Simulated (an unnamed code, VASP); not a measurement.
# Cross-check of SrO between VASP and the unnamed code, part 2 of 2

Wanted: the spread between two codes on one cell, functional and k mesh. The structure shown is the end of the unnamed-code relaxation below.

VASP 6.6.1 and the unnamed code.

So far: Set-up; the unnamed code: relaxation, HSE06.

**3. VASP: single point, HSE06**

Level of this step: HSE06; plane waves and PAW (Sr_sv, O) (VASP).

The same cell, functional, mesh and smearing now go to VASP, with its own data sets.

Lines of VASP's logs that name or quote its potential files are left out.

The run reads the wave functions of an earlier VASP run, which isn't shown here.

The input, INCAR:

```
SYSTEM = SrO
PREC = Accurate
ENCUT = 520
EDIFF = 1E-06
NELM = 100
ISMEAR = 0
SIGMA = 0.02
LREAL = .FALSE.
ALGO = Normal
LHFCALC = .TRUE.
AEXX = 0.25
GGA = PE
HFSCREEN = 0.208
LASPH = .TRUE.
NBANDS = 14
PRECFOCK = Fast
LORBIT = 11
LWAVE = .FALSE.
LCHARG = .FALSE.
KPAR = 8
ISIF = 2
```

The input, POSCAR:

```
SrO
1.0
    0.0000000000      2.5769588670      2.5769588670
    2.5769588670      0.0000000000      2.5769588670
    2.5769588670      2.5769588670      0.0000000000
Sr O
1 1
Direct
    0.0000000000      0.0000000000      0.0000000000
    0.5000000000      0.5000000000      0.5000000000
```

The input, KPOINTS:

```
Automatic mesh
0
Gamma
6 6 6
0 0 0
```

PAW data sets: Sr_sv and O (PBE family, release 64).

Launch:

```
mpirun -np 8 vasp_std
```

Numbers of over 12 decimals in the logs are rounded to 6 here.

The log of the run:

```text
[banner, memory and clock lines left out]
running    8 mpi-ranks, on    1 nodes
 distrk:  each k-point on    1 cores,    8 groups
 distr:  one band on    1 cores,    1 groups

 POSCAR found type information on POSCAR SrO
 POSCAR found :  2 types and       2 ions
|                                                                             |
|           W    W    AA    RRRRR   N    N  II  N    N   GGGG   !!!           |
|           W    W   A  A   R    R  NN   N  II  NN   N  G    G  !!!           |
|           W    W  A    A  R    R  N N  N  II  N N  N  G       !!!           |
|           W WW W  AAAAAA  RRRRR   N  N N  II  N  N N  G  GGG   !            |
|           WW  WW  A    A  R   R   N   NN  II  N   NN  G    G                |
|           W    W  A    A  R    R  N    N  II  N    N   GGGG   !!!           |
|                                                                             |
|     For optimal performance we recommend to set                             |
|       NCORE = 2 up to number-of-cores-per-socket                            |
|     NCORE specifies how many cores store one orbital (NPAR=cpu/NCORE).      |
|     This setting can greatly improve the performance of VASP for DFT.       |
|     The default, NCORE=1 might be grossly inefficient on modern             |
|     multi-core architectures or massively parallel machines. Do your        |
|     Unfortunately you need to use the default for GW and RPA                |
|     calculations (for HF NCORE is supported but not extensively tested      |
|     yet).                                                                   |
|                                                                             |

 LDA part: xc-table for (Slater+PW92), standard interpolation
 found WAVECAR, reading the header
 POSCAR, INCAR and KPOINTS ok, starting setup
 FFT: planning ... GRIDC
 FFT: planning ... GRID_SOFT
 FFT: planning ... GRID
 reading WAVECAR
 the WAVECAR file was read successfully
 initial charge from wavefunction
 entering main loop
       N       E                     dE             d eps       ncg     rms          rms(c)
DAV:   1    -0.141875283195E+02   -0.14188E+02   -0.23033E-01   454   0.578E+00    0.245E+00
DAV:   2    -0.141835350576E+02    0.39933E-02   -0.22179E-02   574   0.145E+00    0.121E+00
DAV:   3    -0.141831449410E+02    0.39012E-03   -0.32630E-03   496   0.524E-01    0.615E-01
DAV:   4    -0.141826129134E+02    0.53203E-03   -0.61524E-04   556   0.231E-01    0.343E-01
DAV:   5    -0.141824988022E+02    0.11411E-03   -0.25811E-04   490   0.136E-01    0.207E-01
DAV:   6    -0.141824581737E+02    0.40628E-04   -0.23754E-05   710   0.579E-02    0.117E-01
DAV:   7    -0.141824482359E+02    0.99379E-05   -0.92902E-06   544   0.337E-02    0.632E-02
DAV:   8    -0.141824460948E+02    0.21410E-05   -0.36729E-06   556   0.195E-02    0.360E-02
DAV:   9    -0.141824456810E+02    0.41385E-06   -0.10552E-06   302   0.109E-02
   1 F= -.14182446E+02 E0= -.14182446E+02  d E =-.336985E-40
```

OUTCAR, selected parts (step 3):

```text
ion  position               nearest neighbor table
   1  0.000  0.000  0.000-   2 2.58   2 2.58   2 2.58   2 2.58   2 2.58   2 2.58
   2  0.500  0.500  0.500-   1 2.58   1 2.58   1 2.58   1 2.58   1 2.58   1 2.58

  LATTYP: Found a face centered cubic cell.
 ALAT       =     5.1539177340

 Subroutine GETGRP returns: Found 48 space group operations
 (whereof 48 operations were pure point group operations)

The static configuration has the point symmetry O_h .

 Found     16 irreducible k-points:

   k-points           NKPTS =     16   k-points in BZ     NKDIM =    216   number of bands    NBANDS=     14

   dimension x,y,z NGX =    28 NGY =   28 NGZ =   28
   dimension x,y,z NGXF=    56 NGYF=   56 NGZF=   56

   ENCUT  =  520.0 eV  38.22 Ry    6.18 a.u.   6.78  6.78  6.78*2*pi/ulx,y,z

   NELECT =      16.0000    total number of electrons

 k-points in reciprocal lattice and weights: Automatic mesh
   0.00000000  0.00000000  0.00000000       0.005
   0.16666667  0.00000000  0.00000000       0.037
   0.33333333  0.00000000  0.00000000       0.037
   0.50000000  0.00000000  0.00000000       0.019
   0.16666667  0.16666667  0.00000000       0.028
   0.33333333  0.16666667  0.00000000       0.111
   0.50000000  0.16666667  0.00000000       0.111
  -0.33333333  0.16666667  0.00000000       0.111
  -0.16666667  0.16666667  0.00000000       0.056
[...]
-0.33333333  0.33333333  0.16666667       0.111
  -0.33333333  0.50000000  0.16666667       0.056

  exchange ACFDT corr.  =         0.00000000  see jH, gK, PRB 81, 115126

 average (electrostatic) potential at core
       1 -32.2381       2 -64.4580

 E-fermi :   0.7499

 k-point     1 :       0.0000    0.0000    0.0000
  band No.  band energies     occupation
    ...
      4     -14.1432      2.00000
      5     -14.1432      2.00000
      6       0.5661      2.00000
      7       0.5661      2.00000
      8       0.5661      2.00000
      9       5.9795      0.00000
     10       8.4204      0.00000
     11       8.4204      0.00000
     12       8.4204      0.00000
     13      10.6554      0.00000
    ...

 k-point     2 :       0.1667    0.0000    0.0000
  band No.  band energies     occupation
    ...
      4     -14.1623      2.00000
      5     -13.7949      2.00000
      6      -0.1534      2.00000
      7       0.2301      2.00000
      8       0.2301      2.00000
      9       7.1496      0.00000
     10       8.1875      0.00000
     11       8.9808      0.00000
     12       8.9808      0.00000
     13      11.3942      0.00000
    ...

 k-point     3 :       0.3333    0.0000    0.0000
  band No.  band energies     occupation
    ...
      4     -14.1997      2.00000
      5     -13.3293      2.00000
      6      -1.2350      2.00000
      7      -0.3569      2.00000
      8      -0.3569      2.00000
      9       8.3732      0.00000
     10       9.3561      0.00000
     11      10.3530      0.00000
     12      10.3530      0.00000
     13      13.0696      0.00000
    ...

  Total        0.1108976      0.1108976      0.1108976      0.0000000      0.0000000      0.0000000
  in kB        5.1913473      5.1913473      5.1913473      0.0000000      0.0000000      0.0000000
  external PRESSURE =       5.1913473 kB  Pullay stress =       0.0000000 kB

  energy-cutoff  :      520.00
  volume of cell :       34.23
      direct lattice vectors                 reciprocal lattice vectors
     0.000000000  2.576958867  2.576958867    -0.194027156  0.194027156  0.194027156
     2.576958867  0.000000000  2.576958867     0.194027156 -0.194027156  0.194027156
     2.576958867  2.576958867  0.000000000     0.194027156  0.194027156 -0.194027156

 POSITION                                       TOTAL-FORCE (eV/Angst)
 -----------------------------------------------------------------------------------
      0.00000      0.00000      0.00000        -0.000000      0.000000     -0.000000
      2.57696      2.57696      2.57696         0.000000     -0.000000      0.000000
 -----------------------------------------------------------------------------------
    total drift:                               -0.000000     -0.000000     -0.000000

  FREE ENERGIE OF THE ION-ELECTRON SYSTEM (eV)
  ---------------------------------------------------
  free  energy   TOTEN  =       -14.1824456810 eV

  energy  without entropy=      -14.1824456810  energy(sigma->0) =      -14.18244568

 total charge
# of ion       s       p       d       tot
------------------------------------------
    1        2.013   5.861   0.225   8.100
    2        1.554   3.453   0.000   5.007
--------------------------------------------------
tot          3.568   9.314   0.225  13.107

[... 3 further parts left out ...]
```

The run ends at a pressure of 0.52 GPa.

**4. Differences**

Known differences besides the potentials themselves: exact exchange at q = 0 is treated differently, which shows on coarse meshes; VASP keeps PBE cores, the unnamed code makes them for the functional; the cutoff is 420 eV in the unnamed code and 520 eV in VASP; the unnamed code's pressure holds a Pulay correction, VASP's none; VASP takes a coarser grid for exact exchange (PRECFOCK = Fast). Total energies have different zeros and are not compared.

Compared:

| quantity | unnamed code | VASP | difference |
| --- | --- | --- | --- |
| pressure (GPa) | -0.02 | 0.52 | -0.54 |
| gap on the k mesh (eV) | 4.794 | 4.743 | +0.051 |

A gap on the mesh is an upper bound, since the band edges may lie between its points.

**5. What came out**

```
difference in gap on the k mesh (single point, HSE06) : 0.051 eV
difference in pressure (single point, HSE06)          : -0.54 GPa
```

In words: The difference in gap on the k mesh is 0.051 eV (single point, HSE06), within the 0.08 eV picked in this series as the mark of a large difference. 1 further pair of this series is not shown here. How closely two codes agree says nothing of how well the functional describes the real material.

[Lines on the potential files, build, host, timing and source positions are cut from VASP's logs without a mark.]

[Logs are printed without paths, hosts, clocks, repeated set-up lines and the standing remarks that a program may print on its own settings, such as how far it seeks lower states.]

[Hosts, paths, dates, database ids (printed as entryN), source tags and the programs' standing remarks are cut or masked in the printed files.]

[VASP runs that did not converge can be left out without a line of their own.]
